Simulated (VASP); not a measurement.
# NbCrP: structure and properties in VASP, part 2 of 2

How well does r2SCAN reproduce what experiment finds for NbCrP? The cell is relaxed first, and properties follow on it. The start is a computed cell from the Materials Project.

VASP 6.6.1; r2SCAN, spin-polarised from a ferromagnetic start; plane waves and PAW (Nb_sv, Cr_pv, P).

Still holding for the runs below: The magnetic state follows from one typed start and may not be the lowest.

So far, moment of the cell, from the last line of the log (μB): step 2 (relaxing cell and atoms (r2SCAN)) 7.60. The relaxed cell has a, b, c = 6.266, 3.522, 7.397 Å (conventional setting).

## Step 6: Density of states (r2SCAN)

A density of states needs more k-points than a total energy; ISMEAR = -5 takes tetrahedra, and LORBIT projects the states on the PAW spheres. The mesh is finer than in the run before.

The input, INCAR:

```
SYSTEM = NbCrP
PREC = Accurate
ENCUT = 400
EDIFF = 1E-06
NELM = 100
ISMEAR = -5
SIGMA = 0.05
LREAL = .FALSE.
ALGO = Normal
METAGGA = R2SCAN
LASPH = .TRUE.
NBANDS = 101
ISPIN = 2
MAGMOM = -0.094 -0.094 -0.094 -0.094 1.986 1.986 1.986 1.986 -0.051 -0.051 -0.051 -0.051
LMAXMIX = 4
LORBIT = 11
LWAVE = .FALSE.
LCHARG = .FALSE.
KPAR = 8
NEDOS = 2001
```

The input, POSCAR:

```
NbCrP
1.0
    6.2657720832      0.0000000000      0.0000000000
    0.0000000000      3.5223933373      0.0000000000
    0.0000000000      0.0000000000      7.3974006555
Nb Cr P
4 4 4
Direct
    0.5307473135      0.2500000000      0.8269098916
    0.0307473135      0.2500000000      0.6730901084
    0.9692526865      0.7500000000      0.3269098816
    0.4692526865      0.7500000000      0.1730901184
    0.3570116080      0.7500000000      0.5624390798
    0.1429883920      0.2500000000      0.0624390798
    0.8570116080      0.7500000000      0.9375609202
    0.6429883920      0.2500000000      0.4375609202
    0.2688433390      0.2500000000      0.3704867947
    0.7688433390      0.2500000000      0.1295132053
    0.7311566610      0.7500000000      0.6295132053
    0.2311566610      0.7500000000      0.8704867947
```

The input, KPOINTS:

```
Automatic mesh
0
Gamma
6 9 5
0 0 0
```

The projector-augmented-wave data sets are Nb_sv, Cr_pv and P (PBE family, release 64).

The run is started by

```sh
> mpirun -np 8 vasp_std
```

It took 15 min on 8 MPI ranks of AMD EPYC 7R43, shared host; peak memory 7.2 GiB.

With tetrahedra the forces and stress of a metal are not exact derivatives of the energy.

Numbers from this step:

```
SCF cycles                                        : 22
irreducible k-points                              : 60
free energy (TOTEN)                               : -204.6383 eV
pressure                                          : 0.06673 GPa
moment of the cell, from the last line of the log : 7.631 μB
DOS at the Fermi level                            : 3.563 states/eV/cell
```

The density of states has structure finer than the step of the table below, so its rows give means over 0.5 eV, whole bins alone (the curve runs from -12.0 to 1.21 eV). Peaks (eV: height): total up -5.05: 9.51, -3.04: 13.3, -2.66: 12.7, -0.95: 12.5; total down -4.75: 7.97, -4.38: 7.19, -2.59: 8.36, -2.37: 7.53; Cr d up -2.66: 5.16, -1.99: 4.90, -0.95: 8.95, -0.72: 6.11; Cr d down -1.92: 2.05, -1.47: 2.27, -0.95: 2.79, -0.50: 1.63; Nb d up -3.04: 2.92, -2.66: 2.62, -0.43: 1.33, 1.06: 2.72.

States under -12.0 eV and over 1.2 eV are left out. Density of states against energy, zero at the Fermi level; means over each step; 7 of 14 lines; values in states/eV/cell:

| energy (eV) | total up | total down | Cr d up | Cr d down | Nb d up | Nb d down | P p up |
| --- | --- | --- | --- | --- | --- | --- | --- |
| -8.0 | 0 | 0 | 0 | 0 | 0 | 0 | 0 |
| -7.5 | 0.525 | 0.0903 | 0.0261 | 0.00248 | 0.0377 | 0.00714 | 0.102 |
| -7.0 | 3.59 | 2.61 | 0.271 | 0.107 | 0.271 | 0.218 | 0.705 |
| -6.5 | 3.07 | 3.21 | 0.339 | 0.191 | 0.232 | 0.263 | 0.623 |
| -6.0 | 1.71 | 1.97 | 0.238 | 0.149 | 0.163 | 0.202 | 0.369 |
| -5.5 | 4.29 | 2.84 | 0.675 | 0.199 | 0.471 | 0.360 | 0.982 |
| -5.0 | 7.68 | 5.25 | 1.47 | 0.448 | 0.830 | 0.729 | 1.86 |
| -4.5 | 2.71 | 6.10 | 0.525 | 0.708 | 0.329 | 0.794 | 0.628 |
| -4.0 | 0.398 | 1.67 | 0.0850 | 0.212 | 0.0486 | 0.220 | 0.0865 |
| -3.5 | 0.357 | 0.237 | 0.115 | 0.0305 | 0.0748 | 0.0376 | 0.0216 |
| -3.0 | 7.68 | 0.725 | 2.82 | 0.0863 | 1.67 | 0.252 | 0.179 |
| -2.5 | 7.10 | 6.25 | 3.21 | 0.933 | 1.31 | 2.29 | 0.123 |
| -2.0 | 5.94 | 4.65 | 3.44 | 1.22 | 0.853 | 1.35 | 0.0773 |
| -1.5 | 2.90 | 4.17 | 1.55 | 1.47 | 0.572 | 1.09 | 0.0447 |
| -1.0 | 6.83 | 4.84 | 4.56 | 2.05 | 0.906 | 1.28 | 0.0818 |
| -0.5 | 7.05 | 2.99 | 4.46 | 1.34 | 1.15 | 0.706 | 0.0918 |
| 0.0 | 2.47 | 2.13 | 1.35 | 0.895 | 0.609 | 0.603 | 0.0374 |
| 0.5 | 2.41 | 3.61 | 1.07 | 1.55 | 0.839 | 1.06 | 0.0370 |

The finer mesh and the other smearing move the Fermi level by +0.01 eV from the 4×6×3 run, a small shift, which tests the Fermi level alone. Of the states within 0.3 eV of the Fermi level, the largest shares in the PAW spheres are Cr d 49 % and Nb d 26 %. The rest lies in smaller channels or between the spheres.

## Step 7: Field gradients at the nuclei (r2SCAN)

Field gradients probe how far the charge around each nucleus departs from cubic symmetry; LASPH keeps the non-spherical terms inside the spheres.

INCAR: that of step 6 with these lines changed.

```diff
@@ -3,5 +3,5 @@
 ENCUT = 400
-EDIFF = 1E-06
+EDIFF = 1E-07
 NELM = 100
-ISMEAR = -5
+ISMEAR = 0
 SIGMA = 0.05
@@ -11,3 +11,3 @@
 LASPH = .TRUE.
-NBANDS = 101
+NBANDS = 85
 ISPIN = 2
@@ -19,2 +19,2 @@
 KPAR = 8
-NEDOS = 2001
+LEFG = .TRUE.
```

POSCAR is that of step 6.

The input, KPOINTS:

```
Automatic mesh
0
Gamma
4 6 3
0 0 0
```

The run is started by

```sh
> mpirun -np 8 vasp_std
```

Wall time 5.3 min (8 MPI ranks); peak memory 3.7 GiB.

This step gave:

```yaml
scf_cycles: 20
bands: 85
irreducible_k_points: 24
free_energy_toten: -204.6417 eV
pressure: 0.06912 GPa
moment_of_the_cell_from_the_last_line_of_the_log: 7.604 μB
```

Electric field gradients, by row:

| atom | Vxx (V/Å²) | Vyy (V/Å²) | Vzz (V/Å²) | asymmetry |
| --- | --- | --- | --- | --- |
| Nb1 | 24.05 | 5.394 | -29.45 | 0.634 |
| Nb2 | 24.05 | 5.394 | -29.45 | 0.634 |
| Nb3 | 24.05 | 5.394 | -29.45 | 0.634 |
| Nb4 | 24.05 | 5.394 | -29.45 | 0.634 |
| Cr5 | -8.796 | -7.24 | 16.04 | 0.097 |
| Cr6 | -8.796 | -7.24 | 16.04 | 0.097 |
| Cr7 | -8.796 | -7.24 | 16.04 | 0.097 |
| Cr8 | -8.796 | -7.24 | 16.04 | 0.097 |
| P9 | -12.95 | -4.02 | 16.97 | 0.526 |
| P10 | -12.95 | -4.02 | 16.97 | 0.526 |
| P11 | -12.95 | -4.02 | 16.97 | 0.526 |
| P12 | -12.95 | -4.02 | 16.97 | 0.526 |

The largest gradient, -29.45 V/Å², sits on Nb1 and like sites; times the quadrupole moment of a nucleus that has one, it gives the coupling that NMR and NQR see.

## Step 8: Summary of results

| Property | Result |
| --- | --- |
| relaxed volume | 13.61 Å³/atom |
| relaxed conventional cell a, b, c | 6.266, 3.522, 7.397 Å |
| space group after relaxing, within 0.02 Å | Pnma (No. 62) |
| moment of the cell (6×9×5 mesh) | 7.63 μB |
| largest site moment (6×9×5 mesh) | 1.99 μB on Cr5 |
| band gap | none, a metal |
| DOS at the Fermi level | 3.56 states/eV/cell |
| largest field gradient Vzz | -29.45 V/Å² on Nb1 |

What this shows: With r2SCAN, NbCrP relaxes to 13.61 Å³/atom in space group Pnma, comes out as a metal and keeps moments of up to 1.99 μB (6×9×5 mesh). Band structure (r2SCAN), spin up: Of the bands kept, 1 crosses the Fermi level on this path. Band structure (r2SCAN), spin down: Of the bands kept, 2 cross the Fermi level on this path. Spin-orbit coupling is left out; it would split some degenerate bands. The k-sampling is coarse for a metal, so the Fermi level, moments, pressures and the shape of the cell carry errors. Only the typed magnetic starts were tried, so the magnetic ground state may differ and with it the other results. No search among competing phases was made, and a listed structure need not be the one stable at ambient conditions. All values are for a static lattice at zero temperature.

Computed beside measured:

```
              quantity  measured          r2SCAN
lattice constant a (Å)    6.2275  6.266 (+0.6 %)
lattice constant b (Å)    3.5255  3.522 (-0.1 %)
lattice constant c (Å)    7.3775  7.397 (+0.3 %)
```

Measured values from arxiv:2011.03229 (2020).

Verdict: The lattice constant a is off by +0.6 %. The lattice constant b is off by -0.1 %. The lattice constant c is off by +0.3 %. The magnetic state of these runs (an ordered one) need not be that of the sample, so the match is not graded. For lattice constants the calculation has a static lattice, without zero-point motion or thermal expansion (measured at up to 300 K).

[Lines on the potential files, build, host, timing and source positions are cut from VASP's logs without a mark.]

[Logs are printed without paths, hosts, clocks, repeated set-up lines and the standing remarks that a program may print on its own settings, such as how far it seeks lower states.]

[Hosts, paths, dates, database ids (printed as entryN), source tags and the programs' standing remarks are cut or masked in the printed files.]

[A measured line is paired with the nearest computed mode of its activity, which favours agreement.]

[In band tables of VASP the shares of atoms and orbitals are scaled to a sum of 1 inside the atoms' spheres.]
